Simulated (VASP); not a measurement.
# O (P2/c) in VASP: single point with r2SCAN

Aim: the single point of O with r2SCAN.

All numbers are computed with VASP 6.6.1; they aren't measurements. Logs are shortened: lines on timing, memory, paths and dates and some standing lists are left out, and cuts for length are marked.

### Step 1. The cell of the first run

The structure is monoclinic, space group P2/c (No. 13). The conventional cell has a = 4.190 Å, b = 4.205 Å, c = 3.005 Å, α = 90.00°, β = 111.15°, γ = 90.00°. O (site symmetry 1) has 1 O at 1.20 Å within 1.6 Å.

### Step 2. Single point, r2SCAN

The input, POSCAR:

```
O
1.0
    4.1892827241      0.0000000000     -0.0640567077
    0.0000000000      4.2053773161      0.0000000000
   -1.0411565877      0.0000000000      2.8186406121
O
4
Direct
    0.3459937758      0.6759785282      0.6725240524
    0.6540062242      0.6759785282      0.8274759476
    0.6540062242      0.3240214718      0.3274759476
    0.3459937758      0.3240214718      0.1725240524
```

The input, INCAR.step1:

```
PREC     = Accurate       # precision mode
ENCUT    = 520            # plane-wave cutoff, eV
ISMEAR   = 0              # smearing method
SIGMA    = 0.02           # smearing width, eV
LREAL    = False          # projectors in reciprocal space
LASPH    = True           # aspherical terms in the spheres
NELM     = 100            # most SCF steps
NBANDS   = 20             # bands
GGA      = PE             # functional
ALGO     = Normal         # electronic algorithm
EDIFF    = 1E-4           # SCF threshold, eV
LWAVE    = True           # write WAVECAR
LCHARG   = False          # write CHGCAR
```

The input, INCAR.step2:

```
PREC     = Accurate       # precision mode
ENCUT    = 520            # plane-wave cutoff, eV
EDIFF    = 1E-7           # SCF threshold, eV
ISMEAR   = 0              # smearing method
SIGMA    = 0.02           # smearing width, eV
LREAL    = False          # projectors in reciprocal space
LASPH    = True           # aspherical terms in the spheres
NELM     = 100            # most SCF steps
ALGO     = Normal         # electronic algorithm
ISIF     = 2              # what is computed and relaxed
LWAVE    = False          # write WAVECAR
LCHARG   = False          # write CHGCAR
METAGGA  = R2SCAN         # meta-GGA
LMIXTAU  = True         
NBANDS   = 20             # bands
ISTART   = 1
```

The input, KPOINTS:

```
Automatic mesh
0
Gamma
  8 8 10
```

Potentials or basis: VASP PAW PBE potentials, release 64 (O).

The run is started by

```console
$ cat potpaw_PBE.64/O/POTCAR > POTCAR
$ cp INCAR.step1 INCAR
$ mpirun -np 1 vasp_std > vasp.out
$ cp INCAR.step2 INCAR
$ mpirun -np 1 vasp_std > vasp.out
```

OUTCAR:

```text
PREC = Accurate
   ENCUT = 520
   EDIFF = 1E-7
   ISMEAR = 0
   LREAL = False
   LASPH = True
   NELM = 100
   ISIF = 2
   METAGGA = R2SCAN
   ISTART = 1

 ion  position               nearest neighbor table
   1  0.346  0.676  0.673-   2 1.20
   2  0.654  0.676  0.827-   1 1.20
   3  0.654  0.324  0.327-   4 1.20
   4  0.346  0.324  0.173-   3 1.20

  LATTYP: Found a simple monoclinic cell.
 ALAT       =     3.0047865049
 B/A-ratio  =     1.3995594393
 C/A-ratio  =     1.3921496749
 COS(beta)  =    -0.3569385983

  Lattice vectors:

 A1 = (  -1.0411565877,   0.0000000000,   2.8186406121)
 A2 = (   0.0000000000,   4.2053773161,   0.0000000000)
 A3 = (  -3.1481261364,   0.0000000000,  -2.7545839044)

Analysis of symmetry for initial positions (statically):
=====================================================================
 Subroutine PRICEL returns:
 Original cell was already a primitive cell.

 Routine SETGRP: Setting up the symmetry group for a
 simple monoclinic supercell.

 Subroutine GETGRP returns: Found  4 space group operations
 (whereof  2 operations were pure point group operations)
 out of a pool of  4 trial point group operations.

The static configuration has the point symmetry S_2 .
 The point group associated with its full space group is C_2h.

Analysis of symmetry for dynamics (positions and initial velocities):
=====================================================================
 Subroutine PRICEL returns:
 Original cell was already a primitive cell.

 Routine SETGRP: Setting up the symmetry group for a
 simple monoclinic supercell.

 Subroutine GETGRP returns: Found  4 space group operations
 (whereof  2 operations were pure point group operations)
 out of a pool of  4 trial point group operations.

The dynamic configuration has the point symmetry S_2 .
 The point group associated with its full space group is C_2h.

 Subroutine INISYM returns: Found  4 space group operations
 (whereof  2 operations are pure point group operations),
 and found     1 'primitive' translations

----------------------------------------------------------------------------------------

                                     Primitive cell

  volume of cell :      49.3770

  direct lattice vectors                    reciprocal lattice vectors
     4.189282724  0.000000000 -0.064056708     0.240060228  0.000000000  0.088674053
     0.000000000  4.205377316  0.000000000     0.000000000  0.237790791  0.000000000
    -1.041156588  0.000000000  2.818640612     0.005455633  0.000000000  0.356796167

  length of vectors
     4.189772429  4.205377316  3.004786505     0.255914050  0.237790791  0.356837875

  position of ions in fractional coordinates (direct lattice)
     0.345993776  0.675978528  0.672524052
     0.654006224  0.675978528  0.827475948
     0.654006224  0.324021472  0.327475948
     0.345993776  0.324021472  0.172524052

  ion indices of the primitive-cell ions
   primitive index   ion index
                 1           1
                 2           2
                 3           3
                 4           4

----------------------------------------------------------------------------------------

 KPOINTS: Automatic mesh

Automatic generation of k-mesh.
 Grid dimensions read from file:
 generate k-points for:    8    8   10

 Generating k-lattice:

  Cartesian coordinates                     Fractional coordinates (reciprocal lattice)
     0.030007529  0.000000000  0.011084257     0.125000000  0.000000000  0.000000000
     0.000000000  0.029723849  0.000000000     0.000000000  0.125000000  0.000000000
     0.000545563  0.000000000  0.035679617     0.000000000  0.000000000  0.100000000

  Length of vectors
     0.031989256  0.029723849  0.035683788

  Shift w.r.t. Gamma in fractional coordinates (k-lattice)
     0.000000000  0.000000000  0.000000000

 Subroutine IBZKPT returns following result:
 ===========================================

 Found    210 irreducible k-points:

 Following reciprocal coordinates:
            Coordinates               Weight
  0.000000  0.000000  0.000000      1.000000
  0.125000  0.000000  0.000000      2.000000
  0.250000  0.000000  0.000000      2.000000
  0.375000  0.000000  0.000000      2.000000
  0.500000  0.000000  0.000000      1.000000
  0.000000  0.125000  0.000000      2.000000
[... 16 lines left out ...]
  0.250000  0.500000  0.000000      2.000000
  0.375000  0.500000  0.000000      2.000000
 [... further k-points ...]
   k-points           NKPTS =    210   k-points in BZ     NKDIM =    210   number of bands    NBANDS=     20
   number of dos      NEDOS =    301   number of ions     NIONS =      4
   total plane-waves  NPLWV =  24576
   dimension x,y,z NGX =    32 NGY =   32 NGZ =   24
   dimension x,y,z NGXF=    64 NGYF=   64 NGZF=   48
   ions per type =               4
   NGX,Y,Z   is equivalent  to a cutoff of  12.70, 12.65, 13.28 a.u.
   NGXF,Y,Z  is equivalent  to a cutoff of  25.39, 25.30, 26.56 a.u.
 SYSTEM =  unknown system
   PREC   = accura    normal or accurate (medium, high low for compatibility)
   ISTART =      1    job   : 0-new  1-cont  2-samecut
   ICHARG =      0    charge: 1-file 2-atom 10-const
   ISPIN  =      1    spin polarized calculation?
   LNONCOLLINEAR =      F non collinear calculations
   LSORBIT =      F    spin-orbit coupling
   LASPH  =      T    aspherical Exc in radial PAW
   ENCUT  =  520.0 eV  38.22 Ry    6.18 a.u.   7.79  7.82  5.59*2*pi/ulx,y,z
   NELM   =    100;   NELMIN=  2; NELMDL=  0     # of ELM steps
   EDIFF  = 0.1E-06   stopping-criterion for ELM
   LREAL  =      F    real-space projection
   EDIFFG = 0.1E-05   stopping-criterion for IOM
   NSW    =      0    number of steps for IOM
   IBRION =     -1    ionic relax: 0-MD 1-quasi-New 2-CG
   NFREE  =      0    steps in history (QN), initial steepest desc. (CG)
   ISIF   =      2    stress and relaxation
   ISYM   =      2    0-nonsym 1-usesym 2-fastsym
   POTIM  = 0.5000    time-step for ionic-motion
   TEBEG  =    0.0;   TEEND  =   0.0 temperature during run
   PSTRESS=    0.0 pullay stress
   NELECT =      24.0000    total number of electrons
   NUPDOWN=      -1.0000    fix difference up-down
   EMIN   =  10.00;   EMAX   =-10.00  energy-range for DOS
   EFERMI =   0.00;   METHOD = LEGACY
   ISMEAR =     0;   SIGMA  =   0.02  broadening in eV -4-tet -1-fermi 0-gaus
   EFERMI_NEDOS =   21; number of points for ismear=-14 and -15
   IALGO  =     38    algorithm
   IMIX   =      4    mixing-type and parameters
     AMIX     =   0.40;   BMIX     =  1.00
     AMIX_MAG =   1.60;   BMIX_MAG =  1.00
  volume/ion in A,a.u.               =      12.34        83.30
  Fermi-wavevector in a.u.,A,eV,Ry     =   1.287174  2.432405 22.542345  1.656816
  Thomas-Fermi vector in A             =   2.419204
   LORBIT       =      0    0 simple, 1 ext, 2 COOP (PROOUT), +10 PAW based schemes
   METAGGA = R2SCAN    functional components
   LHFCALC =     F    Hartree Fock is set to
   AEXX    =    0.0000 exact exchange contribution
   IVDW    =     0    specifies the selected vdW correction
   LEPSILON=     F    determine dielectric tensor
   LRPA    =     F    only Hartree local field effects (RPA)
 non-spin polarized calculation
 Gauss-broadening in eV      SIGMA  =   0.02
  energy-cutoff  :      520.00
  volume of cell :       49.38
 maximum number of plane-waves:      1350
   NGX = 15   NGY = 15   NGZ = 11

 number of electron      23.9999994 magnetization

 Free energy of the ion-electron system (eV)
  ---------------------------------------------------
  ext. energy  EPLUGINS =         0.00000000
  ---------------------------------------------------
  free energy    TOTEN  =       -23.17044143 eV

  energy without entropy =      -23.17044143  energy(sigma->0) =      -23.17044143

 E-fermi :  -0.7196     XC(G=0):  -9.2780

 val. band max:       -0.9341266115   @ k =   0.0000   0.5000   0.0000
 cond. band min:       0.2171169827   @ k =   0.5000   0.5000   0.0000
 fundamental gap:      1.1512435941
 Fermi energy:        -0.7195556229

 k-point     1 :       0.0000    0.0000    0.0000
  band No.  band energies     occupation
      1     -29.7688      2.00000
      2     -28.0332      2.00000
      3     -16.3332      2.00000
      4     -14.1112      2.00000
      5      -9.8704      2.00000
      6      -8.9049      2.00000
[... 12 lines left out ...]
     19      12.5906      0.00000
     20      15.6221      0.00000

 k-point     2 :       0.1250    0.0000    0.0000
  band No.  band energies     occupation
      1     -29.7643      2.00000
      2     -28.0323      2.00000
      3     -16.4127      2.00000
      4     -14.1370      2.00000
      5      -9.7644      2.00000
      6      -8.8321      2.00000
[... 12 lines left out ...]
     19      12.8764      0.00000
     20      15.7961      0.00000

 k-point     3 :       0.2500    0.0000    0.0000
  band No.  band energies     occupation
      1     -29.7531      2.00000
      2     -28.0290      2.00000
      3     -16.5937      2.00000
      4     -14.1967      2.00000
      5      -9.5578      2.00000
      6      -8.7096      2.00000
[... 12 lines left out ...]
     19      13.0466      0.00000
     20      16.6369      0.00000

 k-point     4 :       0.3750    0.0000    0.0000
  band No.  band energies     occupation
      1     -29.7418      2.00000
      2     -28.0262      2.00000
      3     -16.7620      2.00000
      4     -14.2551      2.00000
      5      -9.4132      2.00000
      6      -8.7378      2.00000
[... 429 lines left out ...]
 k-point    23 :       0.2500    0.5000    0.0000
  band No.  band energies     occupation
      1     -29.6888      2.00000
      2     -28.1128      2.00000
      3     -16.4781      2.00000
      4     -14.3744      2.00000
      5      -9.4269      2.00000
      6      -8.6153      2.00000
[... 12 lines left out ...]
     19      13.9867      0.00000
     20      15.4157      0.00000

 k-point    24 :       0.3750    0.5000    0.0000
  band No.  band energies     occupation
      1     -29.6783      2.00000
      2     -28.1087      2.00000
      3     -16.6350      2.00000
      4     -14.4546      2.00000
      5      -9.2058      2.00000
      6      -8.6420      2.00000
[... 12 lines left out ...]
     19      13.9351      0.00000
     20      16.0341      0.00000

 [... further k-points ...]

------------------------ aborting loop because EDIFF is reached ----------------------------------------

  FORCE on cell =-STRESS in cart. coord.  units (eV):
  Direction    XX          YY          ZZ          XY          YZ          ZX
  --------------------------------------------------------------------------------------
  -------------------------------------------------------------------------------------
  Total        3.0612184     -0.1021504      0.3316381      0.0000000      0.0000000      1.1702005
  in kB       99.3300005     -3.3145621     10.7609471      0.0000000      0.0000000     37.9705082
  external PRESSURE =      35.5921285 kB  Pullay stress =       0.0000000 kB

 VOLUME and BASIS-vectors are now :
 -----------------------------------------------------------------------------
  energy-cutoff  :      520.00
  volume of cell :       49.38
      direct lattice vectors                 reciprocal lattice vectors
     4.189282724  0.000000000 -0.064056708     0.240060228  0.000000000  0.088674053
     0.000000000  4.205377316  0.000000000     0.000000000  0.237790791  0.000000000
    -1.041156588  0.000000000  2.818640612     0.005455633  0.000000000  0.356796167

 POSITION                                       TOTAL-FORCE (eV/Angst)
 -----------------------------------------------------------------------------------
      0.74926      2.84274      1.87344        -1.423859      0.007785     -0.526188
      1.87828      2.84274      2.29046         1.423859      0.007785      0.526188
      2.39886      1.36263      0.88114         1.423859     -0.007785      0.526188
      1.26984      1.36263      0.46412        -1.423859     -0.007785     -0.526188
 -----------------------------------------------------------------------------------
    total drift:                                0.000000      0.000000     -0.000000

  FREE ENERGIE OF THE ION-ELECTRON SYSTEM (eV)
  ---------------------------------------------------
  free  energy   TOTEN  =       -23.1704414348 eV

  energy  without entropy=      -23.1704414348  energy(sigma->0) =      -23.17044143
```

It took 3.3 min on 1 thread of Intel Xeon 6975P-C (Granite Rapids), shared host; peak memory 0.26 GiB.

What came out:

```yaml
Free_energy: -23.1704 eV
Pressure: 3.6 GPa
Largest_force: 1.518 eV/Å
Band_gap_on_the_k_mesh: 1.15 eV (least direct gap 1.19 eV)
```

Forces in eV/Å, atoms in the order of the input:
```
O   -1.424  0.008 -0.526
O    1.424  0.008  0.526
O    1.424 -0.008  0.526
O   -1.424 -0.008 -0.526
```

Stress tensor (GPa, compression positive):
```
 9.93  0.00  3.80
 0.00 -0.33  0.00
 3.80  0.00  1.08
```

Caveat: the standard files for N, O and F lose accuracy on very short bonds; spin is off for a triplet molecule; the stress differs along the axes, from -0 to 10 GPa; the PAW data sets were made with another functional, which shifts forces and pressure a little.
